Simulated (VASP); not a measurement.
# CsRb (Cmmm) in VASP: a series of runs, part 2 of 2

VASP 6.6.1.

## (4) Single point, PBEsol (shear of c along a, cell held, atoms relaxed: -1.0 %)

Input file INCAR:

```
  PREC = Accurate
  ENCUT = 520
  EDIFF = 1E-6
  ISMEAR = 0
  SIGMA = 0.1
  LREAL = F
  LASPH = T
  NELM = 100
  ALGO = Normal
  ISIF = 2
  LWAVE = F
  LCHARG = F
  GGA = PS
  NBANDS = 26
```

Input file KPOINTS:

```
Automatic mesh
0
Gamma
  8 6 6
```

Input file POSCAR:

```
CsRb
1.0
    5.8356345652      0.0000000000      0.0000000000
    0.0000000000      8.2166087092      0.0000000000
   -0.0809174851      0.0000000000      8.0917485120
Cs Rb
2 2
Direct
    0.0000000000      0.0000000000      0.0000000000
    0.5000000000      0.5000000000      0.0000000000
    0.5000000000      0.0000000000      0.5000000000
    0.0000000000      0.5000000000      0.5000000000
```

Potentials or basis: VASP PAW PBE potentials, release 64 (Cs_sv, Rb_sv).

Launch:

```sh
cat potpaw_PBE.64/Cs_sv/POTCAR potpaw_PBE.64/Rb_sv/POTCAR > POTCAR
mpirun -np 1 vasp_std > vasp.out
```

OUTCAR:

```text
PREC = Accurate
   ENCUT = 520
   EDIFF = 1E-6
   ISMEAR = 0
   LREAL = F
   LASPH = T
   NELM = 100
   ISIF = 2
   GGA = PS

 ion  position               nearest neighbor table
   1  0.000  0.000  0.000-
   2  0.500  0.500  0.000-
   3  0.500  0.000  0.500-   4 5.04   4 5.04   4 5.04   4 5.04
   4  0.000  0.500  0.500-   3 5.04   3 5.04   3 5.04   3 5.04

  LATTYP: Found a simple monoclinic cell.
 ALAT       =     5.8356345652
 B/A-ratio  =     1.4080060390
 C/A-ratio  =     1.3866792032
 COS(beta)  =    -0.0099995000

  Lattice vectors:

 A1 = (   5.8356345652,   0.0000000000,   0.0000000000)
 A2 = (   0.0000000000,   8.2166087092,   0.0000000000)
 A3 = (  -0.0809174851,   0.0000000000,   8.0917485120)

Analysis of symmetry for initial positions (statically):
=====================================================================
 Subroutine PRICEL returns following result:

  LATTYP: Found a base centered monoclinic cell.
 ALAT       =     5.8356345652
 B/A-ratio  =     1.4080060390
 C/A-ratio  =     1.3866792032
 COS(beta)  =    -0.0099995000

  Lattice vectors:

 A1 = (   2.9178172826,  -4.1083043546,   0.0000000000)
 A2 = (   2.9178172826,   4.1083043546,   0.0000000000)
 A3 = (  -0.0809174851,   0.0000000000,   8.0917485120)

   2 primitive cells build up your supercell.

 Routine SETGRP: Setting up the symmetry group for a
 simple monoclinic supercell.

 Subroutine GETGRP returns: Found  4 space group operations
 (whereof  4 operations were pure point group operations)
 out of a pool of  4 trial point group operations.

The static configuration has the point symmetry C_2h.

Analysis of symmetry for dynamics (positions and initial velocities):
=====================================================================
 Subroutine PRICEL returns following result:

  LATTYP: Found a base centered monoclinic cell.
 ALAT       =     5.8356345652
 B/A-ratio  =     1.4080060390
 C/A-ratio  =     1.3866792032
 COS(beta)  =    -0.0099995000

  Lattice vectors:

 A1 = (   2.9178172826,  -4.1083043546,   0.0000000000)
 A2 = (   2.9178172826,   4.1083043546,   0.0000000000)
 A3 = (  -0.0809174851,   0.0000000000,   8.0917485120)

   2 primitive cells build up your supercell.

 Routine SETGRP: Setting up the symmetry group for a
 simple monoclinic supercell.

 Subroutine GETGRP returns: Found  4 space group operations
 (whereof  4 operations were pure point group operations)
 out of a pool of  4 trial point group operations.

The dynamic configuration has the point symmetry C_2h.

 Subroutine INISYM returns: Found  4 space group operations
 (whereof  4 operations are pure point group operations),
 and found     2 'primitive' translations

----------------------------------------------------------------------------------------

[... 24 lines left out ...]

Automatic generation of k-mesh.
 Grid dimensions read from file:
 generate k-points for:    8    6    6

 Generating k-lattice:

  Cartesian coordinates                     Fractional coordinates (reciprocal lattice)
     0.021420121  0.000000000  0.000214201     0.125000000  0.000000000  0.000000000
     0.000000000  0.020284119  0.000000000     0.000000000  0.166666667  0.000000000
     0.000000000  0.000000000  0.020597114     0.000000000  0.000000000  0.166666667

  Length of vectors
     0.021421192  0.020284119  0.020597114

  Shift w.r.t. Gamma in fractional coordinates (k-lattice)
     0.000000000  0.000000000  0.000000000

 Subroutine IBZKPT returns following result:
 ===========================================

 Found    104 irreducible k-points:

 Following reciprocal coordinates:
            Coordinates               Weight
  0.000000  0.000000  0.000000      1.000000
  0.125000  0.000000  0.000000      2.000000
  0.250000  0.000000  0.000000      2.000000
  0.375000  0.000000 -0.000000      2.000000
  0.500000  0.000000  0.000000      1.000000
  0.000000  0.166667  0.000000      2.000000
[... 16 lines left out ...]
  0.250000  0.000000  0.166667      2.000000
  0.375000  0.000000  0.166667      2.000000
 [... further k-points ...]
   k-points           NKPTS =    104   k-points in BZ     NKDIM =    104   number of bands    NBANDS=     26
   number of dos      NEDOS =    301   number of ions     NIONS =      4
   total plane-waves  NPLWV = 184320
   dimension x,y,z NGX =    48 NGY =   64 NGZ =   60
   dimension x,y,z NGXF=    96 NGYF=  128 NGZF=  120
   ions per type =               2   2
   NGX,Y,Z   is equivalent  to a cutoff of  13.67, 12.95, 12.33 a.u.
   NGXF,Y,Z  is equivalent  to a cutoff of  27.35, 25.90, 24.65 a.u.
 SYSTEM =  unknown system
   PREC   = accura    normal or accurate (medium, high low for compatibility)
   ISTART =      0    job   : 0-new  1-cont  2-samecut
   ICHARG =      2    charge: 1-file 2-atom 10-const
   ISPIN  =      1    spin polarized calculation?
   LNONCOLLINEAR =      F non collinear calculations
   LSORBIT =      F    spin-orbit coupling
   LASPH  =      T    aspherical Exc in radial PAW
   ENCUT  =  520.0 eV  38.22 Ry    6.18 a.u.  10.85 15.28 15.05*2*pi/ulx,y,z
   NELM   =    100;   NELMIN=  2; NELMDL= -5     # of ELM steps
   EDIFF  = 0.1E-05   stopping-criterion for ELM
   LREAL  =      F    real-space projection
   EDIFFG = 0.1E-04   stopping-criterion for IOM
   NSW    =      0    number of steps for IOM
   IBRION =     -1    ionic relax: 0-MD 1-quasi-New 2-CG
   NFREE  =      0    steps in history (QN), initial steepest desc. (CG)
   ISIF   =      2    stress and relaxation
   ISYM   =      2    0-nonsym 1-usesym 2-fastsym
   POTIM  = 0.5000    time-step for ionic-motion
   TEBEG  =    0.0;   TEEND  =   0.0 temperature during run
   PSTRESS=    0.0 pullay stress
   NELECT =      36.0000    total number of electrons
   NUPDOWN=      -1.0000    fix difference up-down
   EMIN   =  10.00;   EMAX   =-10.00  energy-range for DOS
   EFERMI =   0.00;   METHOD = LEGACY
   ISMEAR =     0;   SIGMA  =   0.10  broadening in eV -4-tet -1-fermi 0-gaus
   EFERMI_NEDOS =   21; number of points for ismear=-14 and -15
   IALGO  =     38    algorithm
   IMIX   =      4    mixing-type and parameters
     AMIX     =   0.40;   BMIX     =  1.00
     AMIX_MAG =   1.60;   BMIX_MAG =  1.00
  volume/ion in A,a.u.               =      97.00       654.58
  Fermi-wavevector in a.u.,A,eV,Ry     =   0.741142  1.400555  7.473560  0.549291
  Thomas-Fermi vector in A             =   1.835712
   LORBIT       =      0    0 simple, 1 ext, 2 COOP (PROOUT), +10 PAW based schemes
   GGA     = PS    functional components
   LHFCALC =     F    Hartree Fock is set to
   AEXX    =    0.0000 exact exchange contribution
   IVDW    =     0    specifies the selected vdW correction
   LEPSILON=     F    determine dielectric tensor
   LRPA    =     F    only Hartree local field effects (RPA)
 non-spin polarized calculation
 Gauss-broadening in eV      SIGMA  =   0.10
  energy-cutoff  :      520.00
  volume of cell :      387.99
 maximum number of plane-waves:     10498
 NGX is ok and might be reduce to    48
   NGX = 21   NGY = 31   NGZ = 31

 number of electron      36.0000004 magnetization

 Free energy of the ion-electron system (eV)
  ---------------------------------------------------
  ext. energy  EPLUGINS =         0.00000000
  ---------------------------------------------------
  free energy    TOTEN  =        -3.93205924 eV

  energy without entropy =       -3.90912428  energy(sigma->0) =       -3.92059176

 E-fermi :   0.3280     XC(G=0):  -5.6535

 val. band max:        0.3253070599   @ k =   0.3750   0.3333   0.1667
 cond. band min:       0.3412634671   @ k =  -0.3750   0.0000   0.3333
 fundamental gap:      0.0159564072
 Fermi energy:         0.3280306434

 k-point     1 :       0.0000    0.0000    0.0000
  band No.  band energies     occupation
      1     -28.5107      2.00000
      2     -28.5081      2.00000
      3     -23.4831      2.00000
      4     -23.4708      2.00000
      5     -12.6247      2.00000
      6     -12.6194      2.00000
[... 685 lines left out ...]
     25       1.6952      0.00000
     26       2.4638      0.00000

 [... further k-points ...]
[... 5 lines left out ...]
  --------------------------------------------------------------------------------------
  -------------------------------------------------------------------------------------
  Total       -0.0666037     -0.0618603      0.0185953      0.0000000      0.0000000      0.0402525
  in kB       -0.2750337     -0.2554464      0.0767875      0.0000000      0.0000000      0.1662187
  external PRESSURE =      -0.1512308 kB  Pullay stress =       0.0000000 kB

 VOLUME and BASIS-vectors are now :
 -----------------------------------------------------------------------------
  energy-cutoff  :      520.00
  volume of cell :      387.99
      direct lattice vectors                 reciprocal lattice vectors
     5.835634565  0.000000000  0.000000000     0.171360970  0.000000000  0.001713610
     0.000000000  8.216608709  0.000000000     0.000000000  0.121704712  0.000000000
    -0.080917485  0.000000000  8.091748512     0.000000000  0.000000000  0.123582684

 POSITION                                       TOTAL-FORCE (eV/Angst)
 -----------------------------------------------------------------------------------
      0.00000      0.00000      0.00000        -0.000000     -0.000000     -0.000000
      2.91782      4.10830      0.00000        -0.000000      0.000000     -0.000000
      2.87736      0.00000      4.04587        -0.000000     -0.000000      0.000000
     -0.04046      4.10830      4.04587         0.000000     -0.000000     -0.000000
 -----------------------------------------------------------------------------------
    total drift:                                0.000000      0.000000     -0.000000

  FREE ENERGIE OF THE ION-ELECTRON SYSTEM (eV)
  ---------------------------------------------------
  free  energy   TOTEN  =        -3.9320592368 eV

  energy  without entropy=       -3.9091242798  energy(sigma->0) =       -3.92059176
```

stdout:

```text
POSCAR found type information on POSCAR CsRb
 POSCAR found :  2 types and       4 ions
 scaLAPACK will be used
 -----------------------------------------------------------------------------
|                                                                             |
|                                                                             |
|     You enforced a specific xc type in the INCAR file but a different       |
|     I HOPE YOU KNOW WHAT YOU ARE DOING!                                     |
|                                                                             |
 -----------------------------------------------------------------------------

 LDA part: xc-table for (Slater+PW92), standard interpolation
 POSCAR, INCAR and KPOINTS ok, starting setup
 FFT: planning ... GRIDC
 FFT: planning ... GRID_SOFT
 FFT: planning ... GRID
 WAVECAR not read
 entering main loop
```

Wall time 11 min (1 thread of Intel Xeon Platinum 8259CL at 2.50GHz (Skylake/Cascade Lake), shared host); peak memory 1.1 GiB.

What came out:

```
Free energy            : -3.9321 eV
Pressure               : 0.0 GPa
Band gap on the k mesh : none (metal or under the smearing width)
```

Levels at points of the mesh, in eV from the Fermi level:
```
           k point  band 14  band 15  band 16  band 17  band 18  band 19  band 20  band 21  band 22  band 23
(0.00, 0.00, 0.00)   -10.57   -10.54   -10.51    -1.89     0.04     0.12     0.86     0.86     0.88     0.94
(0.50, 0.00, 0.00)   -10.61   -10.58   -10.58    -0.55    -0.55     1.10     1.10     1.11     1.11     1.13
(0.00, 0.50, 0.00)   -10.59   -10.58   -10.58    -1.18    -1.18     0.74     0.74     0.88     0.88     1.90
(0.50, 0.50, 0.00)   -10.58   -10.53   -10.53    -0.08    -0.08     0.05     0.05     1.04     1.04     1.40
(0.00, 0.00, 0.50)   -10.57   -10.54   -10.51    -1.16    -1.15     0.49     0.59     0.98     1.15     1.82
(0.50, 0.00, 0.50)   -10.61   -10.58   -10.58    -0.11    -0.11     0.12     0.12     1.29     1.29     1.32
(0.00, 0.50, 0.50)   -10.59   -10.58   -10.58    -0.59    -0.59    -0.46    -0.46     1.68     1.68     2.05
(0.50, 0.50, 0.50)   -10.58   -10.53   -10.53    -0.03    -0.03     0.19     0.19     0.80     0.80     0.97
```

Caveat: the PAW data sets were made with another functional, which shifts forces and pressure a little. Spin-orbit coupling is left out, which matters for the levels of Cs.

## (5) Overview

```csv
task,cell,k mesh,cutoff (eV),gap on the mesh (eV),pressure (GPa)
relaxation of cell and atoms,relaxed,10 × 10 × 6,600,none,0.0
single point,"shear of c along a, cell held, atoms relaxed: +2.0 %",8 × 6 × 6,520,none,0.0
single point,"shear of c along a, cell held, atoms relaxed: -1.0 %",8 × 6 × 6,520,none,0.0
```

Alike in all rows: level PBEsol; potentials or basis VASP PAW PBE potentials, release 64 (Cs_sv, Rb_sv); no spin polarisation; smearing gaussian 0.1 eV.

Caveats: the PAW data sets were made with another functional, which shifts forces and pressure a little.

Total energies depend on the potentials used, so only differences within one code and one set of settings carry meaning.
